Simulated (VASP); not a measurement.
# Y3Mg (I4/mmm) in VASP: electric field gradients with r2SCAN+D4

Aim: the electric field gradients of Y3Mg with r2SCAN+D4.

All numbers are computed with VASP 6.6.1; they aren't measurements. Logs are shortened: lines on timing, memory, paths and dates and some standing lists are left out, and cuts for length are marked.

## Step 1: The cell of the first run

The structure is tetragonal, space group I4/mmm (No. 139). The conventional cell has a = 4.956 Å, b = 4.956 Å, c = 9.793 Å, α = 90.00°, β = 90.00°, γ = 90.00°. Within 4.6 Å of Y (site symmetry 4/mmm) lie 8 Y at 3.48 Å and 4 Mg at 3.50 Å. Within 4.6 Å of Y (site symmetry -4m2) lie 8 Y at 3.48 to 3.50 Å and 4 Mg at 3.48 Å. Mg (site symmetry 4/mmm) has 12 Y at 3.48 to 3.50 Å within 4.6 Å.

## Step 2: Electric field gradients, r2SCAN+D4

File POSCAR:

```
Y3Mg
1.0
   -2.4781880000      2.4781880000      4.8962870000
    2.4781880000     -2.4781880000      4.8962870000
    2.4781880000      2.4781880000     -4.8962870000
Y Mg
3 1
Direct
    0.5000000000      0.5000000000      0.0000000000
    0.2500000000      0.7500000000      0.5000000000
    0.7500000000      0.2500000000      0.5000000000
    0.0000000000      0.0000000000      0.0000000000
```

File INCAR.step1:

```
PREC = Accurate
ENCUT = 520
ISMEAR = -4
SIGMA = 0.1
LREAL = F
LASPH = T
NELM = 60
NBANDS = 26
GGA = PE
ALGO = Normal
EDIFF = 1E-4
LWAVE = T
LCHARG = F
```

File INCAR.step2:

```
PREC = Accurate
ENCUT = 520
EDIFF = 1E-8
ISMEAR = -4
SIGMA = 0.1
LREAL = F
LASPH = T
NELM = 60
ALGO = Normal
ISIF = 2
LWAVE = F
LCHARG = F
METAGGA = R2SCAN
LMIXTAU = T
IVDW = 13
VDW_S6 = 1.0
VDW_S8 = 0.6018749
VDW_A1 = 0.51559235
VDW_A2 = 5.77342911
LEFG = T
NBANDS = 26
ISTART = 1
```

File KPOINTS:

```
regular mesh
0
Gamma
  9 9 9
```

Potentials or basis: VASP PAW PBE potentials, release 64 (Y_sv, Mg).

Launch:

```
$ cat potpaw_PBE.64/Y_sv/POTCAR potpaw_PBE.64/Mg/POTCAR > POTCAR
$ cp INCAR.step1 INCAR
$ mpirun -np 1 vasp_std > vasp.out
$ cp INCAR.step2 INCAR
$ mpirun -np 1 vasp_std > vasp.out
```

OUTCAR:

```text
PREC = Accurate
   ENCUT = 520
   EDIFF = 1E-8
   ISMEAR = -4
   LREAL = F
   LASPH = T
   NELM = 60
   ISIF = 2
   METAGGA = R2SCAN
   IVDW = 13
   ISTART = 1

 ion  position               nearest neighbor table
   1  0.500  0.500  0.000-   2 3.48   3 3.48   2 3.48   3 3.48   2 3.48   3 3.48   2 3.48   3 3.48
                             4 3.50   4 3.50   4 3.50   4 3.50
   2  0.250  0.750  0.500-   1 3.48   4 3.48   1 3.48   4 3.48   4 3.48   1 3.48   4 3.48   1 3.48
                             3 3.50   3 3.50   3 3.50   3 3.50
   3  0.750  0.250  0.500-   1 3.48   4 3.48   1 3.48   4 3.48   1 3.48   4 3.48   1 3.48   4 3.48
                             2 3.50   2 3.50   2 3.50   2 3.50
   4  0.000  0.000  0.000-   2 3.48   3 3.48   2 3.48   3 3.48   3 3.48   2 3.48   3 3.48   2 3.48
                             1 3.50   1 3.50   1 3.50   1 3.50

  LATTYP: Found a body centered tetragonal cell.
 ALAT       =     4.9563760000
 C/A-ratio  =     1.9757528485

  Lattice vectors:

 A1 = (  -2.4781880000,   2.4781880000,   4.8962870000)
 A2 = (   2.4781880000,  -2.4781880000,   4.8962870000)
 A3 = (   2.4781880000,   2.4781880000,  -4.8962870000)

Analysis of symmetry for initial positions (statically):
=====================================================================
 Subroutine PRICEL returns:
 Original cell was already a primitive cell.

 Routine SETGRP: Setting up the symmetry group for a
 body centered tetragonal supercell.

 Subroutine GETGRP returns: Found 16 space group operations
 (whereof 16 operations were pure point group operations)
 out of a pool of 16 trial point group operations.

The static configuration has the point symmetry D_4h.

Analysis of symmetry for dynamics (positions and initial velocities):
=====================================================================
 Subroutine PRICEL returns:
 Original cell was already a primitive cell.

 Routine SETGRP: Setting up the symmetry group for a
 body centered tetragonal supercell.

 Subroutine GETGRP returns: Found 16 space group operations
 (whereof 16 operations were pure point group operations)
 out of a pool of 16 trial point group operations.

The dynamic configuration has the point symmetry D_4h.

 Subroutine INISYM returns: Found 16 space group operations
 (whereof 16 operations are pure point group operations),
 and found     1 'primitive' translations

----------------------------------------------------------------------------------------

                                     Primitive cell

  volume of cell :     120.2805

  direct lattice vectors                    reciprocal lattice vectors
    -2.478188000  2.478188000  4.896287000     0.000000000  0.201760318  0.102118197
     2.478188000 -2.478188000  4.896287000     0.201760318  0.000000000  0.102118197
     2.478188000  2.478188000 -4.896287000     0.201760318  0.201760318  0.000000000

  length of vectors
     6.021333566  6.021333566  6.021333566     0.226131272  0.226131272  0.285332179

  position of ions in fractional coordinates (direct lattice)
     0.500000000  0.500000000  0.000000000
     0.250000000  0.750000000  0.500000000
     0.750000000  0.250000000  0.500000000
     0.000000000  0.000000000  0.000000000

  ion indices of the primitive-cell ions
   primitive index   ion index
                 1           1
                 2           2
                 3           3
                 4           4

----------------------------------------------------------------------------------------

 KPOINTS: regular mesh

Automatic generation of k-mesh.
 Grid dimensions read from file:
 generate k-points for:    9    9    9

 Generating k-lattice:

  Cartesian coordinates                     Fractional coordinates (reciprocal lattice)
     0.000000000  0.022417813  0.011346466     0.111111111  0.000000000  0.000000000
     0.022417813  0.000000000  0.011346466     0.000000000  0.111111111  0.000000000
     0.022417813  0.022417813  0.000000000     0.000000000  0.000000000  0.111111111

  Length of vectors
     0.025125697  0.025125697  0.031703575
[... 49 lines left out ...]
   ICHARG =      0    charge: 1-file 2-atom 10-const
   ISPIN  =      1    spin polarized calculation?
   LNONCOLLINEAR =      F non collinear calculations
   LSORBIT =      F    spin-orbit coupling
   LASPH  =      T    aspherical Exc in radial PAW
   ENCUT  =  520.0 eV  38.22 Ry    6.18 a.u.  11.20 11.20 11.20*2*pi/ulx,y,z
   NELM   =     60;   NELMIN=  2; NELMDL=  0     # of ELM steps
   EDIFF  = 0.1E-07   stopping-criterion for ELM
   LREAL  =      F    real-space projection
   EDIFFG = 0.1E-06   stopping-criterion for IOM
   NSW    =      0    number of steps for IOM
   IBRION =     -1    ionic relax: 0-MD 1-quasi-New 2-CG
   NFREE  =      0    steps in history (QN), initial steepest desc. (CG)
   ISIF   =      2    stress and relaxation
   ISYM   =      2    0-nonsym 1-usesym 2-fastsym
   POTIM  = 0.5000    time-step for ionic-motion
   TEBEG  =    0.0;   TEEND  =   0.0 temperature during run
   PSTRESS=    0.0 pullay stress
   NELECT =      35.0000    total number of electrons
   NUPDOWN=      -1.0000    fix difference up-down
   EMIN   =  10.00;   EMAX   =-10.00  energy-range for DOS
   EFERMI =   0.00;   METHOD = LEGACY
   ISMEAR =    -4;   SIGMA  =   0.10  broadening in eV -4-tet -1-fermi 0-gaus
   EFERMI_NEDOS =   21; number of points for ismear=-14 and -15
   IALGO  =     38    algorithm
   IMIX   =      4    mixing-type and parameters
     AMIX     =   0.40;   BMIX     =  1.00
     AMIX_MAG =   1.60;   BMIX_MAG =  1.00
  volume/ion in A,a.u.               =      30.07       202.92
  Fermi-wavevector in a.u.,A,eV,Ry     =   1.084840  2.050051 16.012398  1.176878
  Thomas-Fermi vector in A             =   2.220940
   LORBIT       =      0    0 simple, 1 ext, 2 COOP (PROOUT), +10 PAW based schemes
   METAGGA = R2SCAN    functional components
   LHFCALC =     F    Hartree Fock is set to
   AEXX    =    0.0000 exact exchange contribution
   IVDW    =    13    specifies the selected vdW correction
   LEPSILON=     F    determine dielectric tensor
   LRPA    =     F    only Hartree local field effects (RPA)
 non-spin polarized calculation
 Fermi weights with tetrahedron method witout Bloechl corrections
  energy-cutoff  :      520.00
  volume of cell :      120.28
 maximum number of plane-waves:      3264
 NGX is ok and might be reduce to    48
   NGX = 23   NGY = 23   NGZ = 23

 number of electron      34.9999999 magnetization

 Free energy of the ion-electron system (eV)
  ---------------------------------------------------
  ext. energy  EPLUGINS =         0.00000000
  ---------------------------------------------------
  free energy    TOTEN  =       -64.78409315 eV

  energy without entropy =      -64.78409315  energy(sigma->0) =      -64.78409315

 E-fermi :   2.9705     XC(G=0):  -9.9053

 val. band max:        2.9847362670   @ k =  -0.2222  -0.4444   0.1111
 cond. band min:       2.9502482286   @ k =  -0.4444   0.2222   0.1111
 fundamental gap:     -0.0344880385
 Fermi energy:         2.9705228958

 k-point     1 :       0.0000    0.0000    0.0000
  band No.  band energies     occupation
      1     -41.3357      2.00000
      2     -41.2574      2.00000
      3     -41.1907      2.00000
      4     -20.8802      2.00000
      5     -20.8116      2.00000
      6     -20.8116      2.00000
[... 685 lines left out ...]
     25       5.8905      0.00000
     26       6.0930      0.00000

 [... further k-points ...]

------------------------ aborting loop because EDIFF is reached ----------------------------------------

  DFT-D4 for vdW energy calculation

  Edisp (eV):   -0.28335

  FORCE on cell =-STRESS in cart. coord.  units (eV):
  Direction    XX          YY          ZZ          XY          YZ          ZX
  --------------------------------------------------------------------------------------
  -------------------------------------------------------------------------------------
  Total      -0.05939    -0.05939     0.07037     0.00000     0.00000     0.00000
  in kB      -0.79108    -0.79108     0.93740     0.00000     0.00000     0.00000
  external pressure =       -0.21 kB  Pullay stress =        0.00 kB

 VOLUME and BASIS-vectors are now :
 -----------------------------------------------------------------------------
  energy-cutoff  :      520.00
  volume of cell :      120.28
      direct lattice vectors                 reciprocal lattice vectors
    -2.478188000  2.478188000  4.896287000     0.000000000  0.201760318  0.102118197
     2.478188000 -2.478188000  4.896287000     0.201760318  0.000000000  0.102118197
     2.478188000  2.478188000 -4.896287000     0.201760318  0.201760318  0.000000000

 POSITION                                       TOTAL-FORCE (eV/Angst)
 -----------------------------------------------------------------------------------
      0.00000      0.00000      4.89629         0.000000     -0.000000      0.000000
      2.47819     -0.00000      2.44814         0.000000      0.000000     -0.000000
     -0.00000      2.47819      2.44814        -0.000000      0.000000     -0.000000
      0.00000      0.00000      0.00000         0.000000     -0.000000      0.000000
 -----------------------------------------------------------------------------------
    total drift:                                0.000000     -0.000000      0.000000

  FREE ENERGIE OF THE ION-ELECTRON SYSTEM (eV)
  ---------------------------------------------------
  free  energy   TOTEN  =       -65.0674433179 eV

  energy  without entropy=      -65.0674433179  energy(sigma->0) =      -65.06744332

 Electric field gradients (V/A^2)
---------------------------------------------------------------------
 ion       V_xx      V_yy      V_zz      V_xy      V_xz      V_yz
---------------------------------------------------------------------
   1     -20.742   -20.742    41.484    -0.000    -0.000    -0.000
   2       2.162     2.162    -4.323    -0.000    -0.000    -0.000
   3       2.162     2.162    -4.323    -0.000    -0.000    -0.000
   4      -3.234    -3.234     6.469     0.000    -0.000    -0.000
---------------------------------------------------------------------

 Electric field gradients after diagonalization (V/A^2)
 (convention: |V_zz| > |V_xx| > |V_yy|)
----------------------------------------------------------------------
 ion       V_xx      V_yy      V_zz     asymmetry (V_yy - V_xx)/ V_zz
----------------------------------------------------------------------
   1     -20.742   -20.742    41.484       0.000
   2       2.162     2.162    -4.323       0.000
   3       2.162     2.162    -4.323       0.000
   4      -3.234    -3.234     6.469       0.000
----------------------------------------------------------------------

           NMR quadrupolar parameters

 Cq : quadrupolar parameter    Cq=e*Q*V_zz/h
 eta: asymmetry parameters     (V_yy - V_xx)/ V_zz
 Q  : nuclear electric quadrupole moment in mb (millibarn)
----------------------------------------------------------------------
 ion       Cq(MHz)       eta       Q (mb)
----------------------------------------------------------------------
   1       0.100       0.000       1.000
   2      -0.010       0.000       1.000
   3      -0.010       0.000       1.000
   4       0.016       0.000       1.000
----------------------------------------------------------------------
```

It took 22 min on 1 thread of Intel Xeon Platinum 8124M at 3.00GHz (Skylake/Cascade Lake), shared host; peak memory 0.52 GiB.

Results:

* Free energy: -65.0674 eV
* Pressure: 0.0 GPa
* Band gap on the k mesh: zero (an odd number of electrons rules out a gap without spin polarisation)
* Largest electric field gradient by atom: Y +41.5, -4.3 (each value once); Mg +6.5 V/Å²
* Dispersion energy per atom: -0.071 eV

Stress tensor (GPa, compression positive):
```
-0.08  0.00  0.00
 0.00 -0.08  0.00
 0.00  0.00  0.09
```

Levels at points of the mesh, in eV from the Fermi level:
```tsv
k point	band 16	band 17	band 18	band 19	band 20	band 21
(0.00, 0.00, 0.00)	-0.36	-0.26	-0.26	0.48	0.98	0.98
```

Electric field gradients, principal values (V/Å²):
```csv
atom,least,middle,greatest (by size)
1 Y,-20.742,-20.742,41.484
2 Y,2.162,2.162,-4.323
3 Y,2.162,2.162,-4.323
4 Mg,-3.234,-3.234,6.469
```

Caveat: without QUAD_EFG the Cq values of the log hold for a quadrupole moment of 1 mb, not for the nuclei; the PAW data sets were made with another functional, which shifts forces and pressure a little; tetrahedron occupations give inexact forces and stress in metals.
